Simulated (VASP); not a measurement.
# MnTeS: pressure against volume, fitted and tested on a withheld row

System: MnTeS, 1 Te, 1 Mn and 1 S in the cell, space group P3m1. It takes the structure of a Materials Project entry for TiTeS (space group 156 there), with some of its atoms replaced by other elements, volume scaled by an estimate. From the study “MnTeS: structure and properties in VASP”.

Method: PBEsol, DFT+U (Mn d 5.3 eV), spin-polarised from a ferromagnetic start; plane waves and PAW (Te, Mn_pv, S); invented cell (VASP 6.6.1). Settings shared by all rows: PAW datasets (Te, Mn_pv, S), PAW release PBE 64, 6×6×4 k-mesh, ENCUT 400 eV, ISMEAR 0, SIGMA 0.05 eV, starting moments -0.415 4.291 -0.202 μB. The run is spin-polarised, with a total moment of 3.50 μB a cell. Spin-orbit coupling is left out, and with elements this heavy it would split and shift bands near the Fermi level. The k-sampling is coarse for a metal, so the Fermi level, moments, pressures and the shape of the cell carry errors. Only the typed magnetic starts were tried, so the magnetic ground state may differ and with it the other results. Modes at Γ alone can't show that the crystal is stable at other wave vectors. The bonds form layers, and without a dispersion term the spacing between them, and what depends on it, is unreliable. All values are for a static lattice at zero temperature.

Each row is one run; the cell is scaled evenly and the fractional positions agree within 0.0002.

The table, with one value held back:

| volume (Å³/atom) | pressure (GPa) |
| --- | --- |
| 20.421 | 4.335 |
| 20.856 | 2.729 |
| 21.29 | 1.274 |
| 21.725 | -0.036 |
| 22.159 | -1.159 |
| 22.594 | ? |
| 23.028 | -3.211 |

What pressure should the row at volume = 22.594 Å³/atom hold? Fit a suitable law to the other rows.

**Law.** The bulk modulus is B = −dP/d ln V, and it changes with volume, so the pressure is fitted as a parabola in u = ln(V/21.725). In symbols, P = c0 + c1 u + c2 u², with pressure in GPa.

**Fit.** Least squares on 6 rows gives c0 = -0.019631, c1 = -62.1509 and c2 = 129.801.

| volume (Å³/atom) | u | computed | fit | computed − fit |
| --- | --- | --- | --- | --- |
| 20.421 | -0.0619 | 4.335 | 4.3248 | 0.0102 |
| 20.856 | -0.040822 | 2.729 | 2.7338 | -0.0048 |
| 21.29 | -0.020226 | 1.274 | 1.2905 | -0.0165 |
| 21.725 | 0 | -0.036 | -0.0196 | -0.0164 |
| 22.159 | 0.01978 | -1.159 | -1.1982 | 0.0392 |
| 23.028 | 0.058247 | -3.211 | -3.1994 | -0.0116 |

At V = 21.725, where u = 0, the slope gives B = −dP/d ln V = 62.2 GPa. The fit crosses zero pressure at u = -3.2e-4, V = 21.72 Å³/atom.

Shape and fractional positions are held, so this modulus can lie above that of a cell free to relax.

**Prediction.** At volume = 22.594 Å³/atom, u = 0.039221, so the law predicts -2.2576 GPa. The computed value is -2.267 GPa, 0.0094 below the prediction (0.4 % of it). The row lies between fitted rows, so this is an interpolation. The miss is smaller than the rms residual of the fit, 0.0197.

Measured cost of this study's runs, whether or not they are used above (VASP, SCF, PBEsol+U, spin-polarised, MnTeS, 3 atoms, k-mesh 6×6×4, cutoff 400 eV): 7 runs, 18 to 31 s each, on 1 MPI rank of Intel Xeon 6975P-C (Granite Rapids), shared host.

[Hosts, paths, dates, database ids (printed as entryN), source tags and the programs' standing remarks are cut or masked in the printed files.]

[A measured line is paired with the nearest computed mode of its activity, which favours agreement.]

[In band tables of VASP the shares of atoms and orbitals are scaled to a sum of 1 inside the atoms' spheres.]
